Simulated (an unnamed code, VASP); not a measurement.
# RbCaH3: VASP beside the unnamed code, part 2 of 3

Aim: how closely do two programs agree when they are given the same cell, functional and k mesh? The cell is taken from a series of runs on this material, whose earlier steps may have relaxed, scaled, displaced or heated it; both programs get it as it stands.

VASP 6.6.1 and the unnamed code.

So far: Starting point; the unnamed code: zone-centre phonons, LDA.

## Step 3: VASP: zone-centre phonons, LDA

Level of this step: LDA; plane waves and PAW (Rb_sv, Ca_sv, H) (VASP).

The same cell, functional (in two slightly different forms) and mesh now go to VASP, with its own data sets.

Lines of VASP's logs that name or quote its potential files are left out.

INCAR

```
SYSTEM = RbCaH3
PREC = Accurate
ENCUT = 500
EDIFF = 1E-08
NELM = 120
ISMEAR = 0
SIGMA = 0.01
LREAL = .FALSE.
ALGO = Normal
GGA = PW92
NBANDS = 17
LORBIT = 11
LWAVE = .FALSE.
LCHARG = .FALSE.
ISIF = 2
IBRION = 8
LEPSILON = .TRUE.
LASPH = .TRUE.
GGA_COMPAT = .FALSE.
EFERMI = MIDGAP
KPAR = 2
```

POSCAR

```
RbCaH3
1.0
    4.3969901750      0.0000000000      0.0000000000
    0.0000000000      4.3969901750      0.0000000000
    0.0000000000      0.0000000000      4.3969901750
Rb Ca H
1 1 3
Direct
    0.0000000000      0.0000000000      0.0000000000
    0.5000000000      0.5000000000      0.5000000000
    0.0000000000      0.5000000000      0.5000000000
    0.5000000000      0.0000000000      0.5000000000
    0.5000000000      0.5000000000      0.0000000000
```

KPOINTS

```
Automatic mesh
0
Gamma
4 4 4
0 0 0
```

The projector-augmented-wave data sets are Rb_sv, Ca_sv and H (LDA family, release 64).

Command:

```bash
> mpirun -np 2 vasp_std
```

Output:

```text
[banner, memory and clock lines left out]
running    2 mpi-ranks, on    1 nodes
 distrk:  each k-point on    1 cores,    2 groups
 distr:  one band on    1 cores,    1 groups

 POSCAR found type information on POSCAR RbCaH
 POSCAR found :  3 types and       5 ions
|                                                                             |
|               ----> ADVICE to this user running VASP <----                  |
|                                                                             |
|     You enforced a specific xc type in the INCAR file but a different       |
|     [... a line on the potential file left out ...]
|     I HOPE YOU KNOW WHAT YOU ARE DOING!                                     |
|                                                                             |

 LDA part: xc-table for (Slater(with rela. corr.)+PW92), standard interpolation
 POSCAR, INCAR and KPOINTS ok, starting setup
 FFT: planning ... GRIDC
 FFT: planning ... GRID_SOFT
 FFT: planning ... GRID
 WAVECAR not read
 entering main loop
       N       E                     dE             d eps       ncg     rms          rms(c)
DAV:   1     0.136514191711E+03    0.13651E+03   -0.10439E+04   340   0.114E+03
DAV:   2    -0.897657439048E+01   -0.14549E+03   -0.14196E+03   404   0.273E+02
DAV:   3    -0.173824786985E+02   -0.84059E+01   -0.83872E+01   651   0.578E+01
DAV:   4    -0.175340056109E+02   -0.15153E+00   -0.15147E+00   414   0.706E+00
DAV:   5    -0.175407216881E+02   -0.67161E-02   -0.67157E-02   575   0.898E-01    0.691E+00
DAV:   6    -0.162719154779E+02    0.12688E+01   -0.13285E+00   351   0.439E+00    0.380E+00
DAV:   7    -0.158559006322E+02    0.41601E+00   -0.16546E+00   395   0.454E+00    0.129E+00
DAV:   8    -0.158609763257E+02   -0.50757E-02   -0.12977E-01   439   0.183E+00    0.275E-01
DAV:   9    -0.158579603118E+02    0.30160E-02   -0.12285E-02   410   0.508E-01    0.689E-02
DAV:  10    -0.158579710677E+02   -0.10756E-04   -0.86192E-04   484   0.175E-01    0.257E-02
DAV:  11    -0.158579666405E+02    0.44272E-05   -0.45479E-05   452   0.354E-02    0.179E-02
DAV:  12    -0.158579665422E+02    0.98325E-07   -0.73355E-06   514   0.270E-02    0.441E-03
DAV:  13    -0.158579663749E+02    0.16732E-06   -0.94563E-07   473   0.670E-03    0.245E-03
DAV:  14    -0.158579663572E+02    0.17625E-07   -0.29501E-07   461   0.427E-03    0.724E-04
DAV:  15    -0.158579663477E+02    0.95511E-08   -0.67352E-08   428   0.170E-03
   1 F= -.15857966E+02 E0= -.15857966E+02  d E =0.000000E+00
 Linear response reoptimize wavefunctions to high precision
DAV:   1    -0.158579663480E+02   -0.26671E-09   -0.15408E-09   270   0.226E-04
DAV:   2    -0.158579663480E+02    0.13188E-10   -0.13918E-10   236   0.721E-05
 Linear response G [H, r] |phi>, progress :
  Direction:   1
       N       E                     dE             d eps       ncg     rms
RMM:   1    -0.683629935091E+02   -0.68363E+02    0.10902E+03   512   0.175E+02
RMM:   2    -0.792680479881E+02   -0.10905E+02   -0.28132E+01   616   0.276E+01
RMM:   3    -0.802259902803E+02   -0.95794E+00   -0.60163E+00   747   0.846E+00
RMM:   4    -0.804669839217E+02   -0.24099E+00   -0.12941E+00   772   0.302E+00
RMM:   5    -0.805088982084E+02   -0.41914E-01   -0.30574E-01   793   0.140E+00
RMM:   6    -0.805176361518E+02   -0.87379E-02   -0.96992E-02   807   0.730E-01
RMM:   7    -0.805200465656E+02   -0.24104E-02   -0.33462E-02   817   0.391E-01
RMM:   8    -0.805208225282E+02   -0.77596E-03   -0.55281E-03   796   0.197E-01
RMM:   9    -0.805210233228E+02   -0.20079E-03   -0.59426E-03   793   0.111E-01
RMM:  10    -0.805211754950E+02   -0.15217E-03    0.15899E-03   792   0.618E-02
RMM:  11    -0.805212157951E+02   -0.40300E-04   -0.12703E-03   776   0.387E-02
RMM:  12    -0.805212356294E+02   -0.19834E-04    0.94218E-04   769   0.228E-02
RMM:  13    -0.805212398462E+02   -0.42168E-05    0.51637E-06   736   0.144E-02
RMM:  14    -0.805212409237E+02   -0.10775E-05    0.50255E-04   732   0.948E-03
[...]
RMM:  18    -0.805212415743E+02   -0.10614E-06    0.52729E-05   674   0.331E-03
RMM:  19    -0.805212416030E+02   -0.28737E-07   -0.47768E-05   674   0.289E-03
RMM:  20    -0.805212416257E+02   -0.22637E-07    0.19283E-05   667   0.259E-03
RMM:  21    -0.805212416645E+02   -0.38777E-07   -0.37367E-05   658   0.241E-03
RMM:  22    -0.805212416676E+02   -0.31776E-08    0.67226E-05   657   0.229E-03
RMM:  23    -0.805212417087E+02   -0.41039E-07   -0.99970E-06   646   0.219E-03
RMM:  24    -0.805212416852E+02    0.23522E-07   -0.65735E-05   651   0.215E-03
RMM:  25    -0.805212416283E+02    0.56852E-07    0.13230E-05   646   0.210E-03
[...]
RMM:  18    -0.643975330243E+00   -0.50761E-06    0.12451E-06  1149   0.428E-04    0.177E-04
RMM:  19    -0.643974774771E+00    0.55547E-06   -0.11090E-06  1040   0.320E-04    0.170E-04
 change of polarisation eV/A/(eV/A) component  2 :    -0.023     1.165     0.040
 dielectric tensor                  component  2 :    -0.049     3.479     0.085
 Linear response to external field, progress :
  Direction:   3
       N       E                     dE             d eps       ncg     rms          rms(c)
RMM:   1    -0.550253538747E+00   -0.55025E+00   -0.59038E-01  1210   0.503E+00
RMM:   2    -0.615882632074E+00   -0.65629E-01   -0.11550E-01  1202   0.125E+00    0.118E+00
[...]
RMM:  12    -0.233297660819E+00   -0.55741E-07   -0.95051E-07  1445   0.356E-04    0.499E-05
RMM:  13    -0.233297713680E+00   -0.52861E-07   -0.79714E-07  1407   0.256E-04    0.416E-05
RMM:  14    -0.233297805102E+00   -0.91423E-07   -0.32728E-07  1337   0.195E-04    0.108E-05
RMM:  15    -0.233297800504E+00    0.45980E-08   -0.47640E-07  1343   0.140E-04    0.403E-06
RMM:  16    -0.233297795736E+00    0.47679E-08   -0.13996E-07  1241   0.111E-04    0.889E-06
RMM:  17    -0.233297806754E+00   -0.11017E-07   -0.16827E-07  1175   0.954E-05    0.621E-06
RMM:  18    -0.233297811782E+00   -0.50282E-08   -0.98788E-08  1194   0.855E-05    0.912E-07
 first order change of Fermi-energy  -0.38265E-04
 force on displaced ion       1 direction 1 :  -1.259  -0.000  -0.000
 Born effective charge ion    1 direction 1 :   1.088   0.000   0.000
 Linear response progress:
  Degree of freedom:   2/  4
       N       E                     dE             d eps       ncg     rms          rms(c)
RMM:   1    -0.458686302294E+00   -0.45869E+00    0.18128E+00   737   0.104E+01
RMM:   2    -0.409809851939E+00    0.48876E-01   -0.10432E-01  1006   0.185E+00    0.186E-01
RMM:   3    -0.410946306446E+00   -0.11365E-02   -0.15954E-02  1161   0.521E-01    0.137E-01
RMM:   4    -0.411106761706E+00   -0.16046E-03   -0.24194E-03  1254   0.214E-01    0.576E-02
RMM:   5    -0.411046182133E+00    0.60580E-04   -0.49585E-04  1243   0.835E-02    0.145E-02
RMM:   6    -0.410990354476E+00    0.55828E-04   -0.13062E-04  1347   0.364E-02    0.330E-03
RMM:   7    -0.410979728938E+00    0.10626E-04   -0.68791E-05  1287   0.187E-02    0.162E-03
RMM:   8    -0.410969334878E+00    0.10394E-04   -0.35368E-05  1353   0.114E-02    0.436E-04
RMM:   9    -0.410968471991E+00    0.86289E-06   -0.28423E-05  1418   0.749E-03    0.296E-04
RMM:  10    -0.410968996165E+00   -0.52417E-06   -0.20671E-05  1332   0.555E-03    0.154E-04
RMM:  11    -0.410969407852E+00   -0.41169E-06   -0.24966E-05  1399   0.421E-03    0.783E-05
RMM:  12    -0.410969279591E+00    0.12826E-06   -0.19389E-05  1373   0.337E-03    0.190E-04
RMM:  13    -0.410970098947E+00   -0.81936E-06   -0.17670E-05  1274   0.281E-03    0.211E-04
RMM:  14    -0.410971398274E+00   -0.12993E-05   -0.13621E-05  1376   0.230E-03    0.145E-04
RMM:  15    -0.410971711849E+00   -0.31358E-06   -0.98760E-06  1386   0.182E-03    0.173E-04
RMM:  16    -0.410971755124E+00   -0.43274E-07   -0.81321E-06  1286   0.153E-03    0.241E-04
RMM:  17    -0.410972090378E+00   -0.33525E-06   -0.82579E-06  1260   0.119E-03    0.252E-04
RMM:  18    -0.410972236316E+00   -0.14594E-06   -0.72950E-06  1407   0.965E-04    0.271E-04
RMM:  19    -0.410972068163E+00    0.16815E-06   -0.57286E-06  1286   0.791E-04    0.319E-04
RMM:  20    -0.410972143497E+00   -0.75334E-07   -0.45746E-06  1305   0.594E-04    0.328E-04
RMM:  21    -0.410972030227E+00    0.11327E-06   -0.37336E-06  1387   0.516E-04    0.351E-04
RMM:  22    -0.410972405230E+00   -0.37500E-06   -0.30221E-06  1390   0.410E-04    0.322E-04
 first order change of Fermi-energy   0.96997E-04
 force on displaced ion       2 direction 1 :  -6.360   0.000   0.000
 Born effective charge ion    2 direction 1 :   1.743   0.000   0.000
 Linear response progress:
  Degree of freedom:   3/  4
       N       E                     dE             d eps       ncg     rms          rms(c)
RMM:   1    -0.161025465101E-01   -0.16103E-01   -0.19727E-05  1109   0.475E-01
RMM:   2    -0.163038468293E-01   -0.20130E-03   -0.84021E-04  1228   0.738E-02    0.987E-02
RMM:   3    -0.166172650698E-01   -0.31342E-03   -0.27819E-04   989   0.592E-02    0.555E-02
RMM:   4    -0.173063340294E-01   -0.68907E-03   -0.16540E-04  1022   0.513E-02    0.646E-03
RMM:   5    -0.173825232148E-01   -0.76189E-04   -0.15472E-05  1147   0.183E-02    0.164E-03
RMM:   6    -0.173846942552E-01   -0.21710E-05   -0.23654E-06  1223   0.612E-03    0.601E-04
RMM:   7    -0.173882605465E-01   -0.35663E-05   -0.39290E-07  1299   0.230E-03    0.285E-04
RMM:   8    -0.173884826161E-01   -0.22207E-06   -0.28762E-08  1265   0.898E-04    0.784E-05
RMM:   9    -0.173885962503E-01   -0.11363E-06   -0.29035E-08  1300   0.439E-04    0.294E-05
RMM:  10    -0.173886424493E-01   -0.46199E-07   -0.63938E-08  1379   0.199E-04    0.133E-05
RMM:  11    -0.173886047346E-01    0.37715E-07   -0.10881E-09  1340   0.987E-05    0.211E-05
RMM:  12    -0.173886201150E-01   -0.15380E-07   -0.13103E-08  1313   0.552E-05    0.342E-06
RMM:  13    -0.173886192659E-01    0.84911E-09   -0.36752E-09  1369   0.307E-05    0.733E-06
 first order change of Fermi-energy   0.92318E-04
 force on displaced ion       3 direction 1 :  -5.339  -0.000  -0.000
 Born effective charge ion    3 direction 1 :  -1.069   0.000   0.000
 Linear response progress:
  Degree of freedom:   4/  4
       N       E                     dE             d eps       ncg     rms          rms(c)
RMM:   1    -0.161364942041E-01   -0.16136E-01   -0.96725E-03  1625   0.330E-01
RMM:   2    -0.159939404870E-01    0.14255E-03   -0.36190E-04  1798   0.666E-02    0.893E-02
RMM:   3    -0.162817538332E-01   -0.28781E-03   -0.14835E-04  1471   0.420E-02    0.503E-02
RMM:   4    -0.169639241013E-01   -0.68217E-03   -0.17726E-04  1568   0.459E-02    0.379E-03
RMM:   5    -0.169949989603E-01   -0.31075E-04   -0.89274E-06  1847   0.124E-02    0.118E-03
RMM:   6    -0.169946544235E-01    0.34454E-06   -0.17054E-06  1905   0.403E-03    0.533E-04
RMM:   7    -0.169950490113E-01   -0.39459E-06   -0.34378E-07  1985   0.153E-03    0.190E-04
RMM:   8    -0.169952760615E-01   -0.22705E-06   -0.26695E-07  2050   0.604E-04    0.725E-05
RMM:   9    -0.169949925981E-01    0.28346E-06   -0.15600E-06  2039   0.284E-04    0.214E-05
RMM:  10    -0.169950399965E-01   -0.47398E-07    0.65102E-07  2089   0.145E-04    0.617E-06
RMM:  11    -0.169950569990E-01   -0.17002E-07   -0.48116E-07  2130   0.809E-05    0.562E-06
RMM:  12    -0.169950480113E-01    0.89877E-08    0.19878E-07  2041   0.470E-05    0.222E-06
RMM:  13    -0.169950456645E-01    0.23468E-08   -0.16030E-07  2011   0.303E-05    0.430E-06
RMM:  14    -0.169950412336E-01    0.44309E-08    0.12835E-07  1919   0.208E-05    0.119E-06
RMM:  15    -0.169950421437E-01   -0.91006E-09   -0.58866E-08  1837   0.147E-05    0.103E-06
 first order change of Fermi-energy  -0.62431E-04
 force on displaced ion       3 direction 2 :   0.000  -0.511   0.000
 Born effective charge ion    3 direction 2 :   0.000  -0.885   0.000
 Born effective charges drift removed
 Linear response finished
```

(Continued in part 3 of 3.)

[Lines on the potential files, build, host, timing and source positions are cut from VASP's logs without a mark.]

[Logs are printed without paths, hosts, clocks, repeated set-up lines and the standing remarks that a program may print on its own settings, such as how far it seeks lower states.]

[Hosts, paths, dates, database ids (printed as entryN), source tags and the programs' standing remarks are cut or masked in the printed files.]

[VASP runs that did not converge can be left out without a line of their own.]
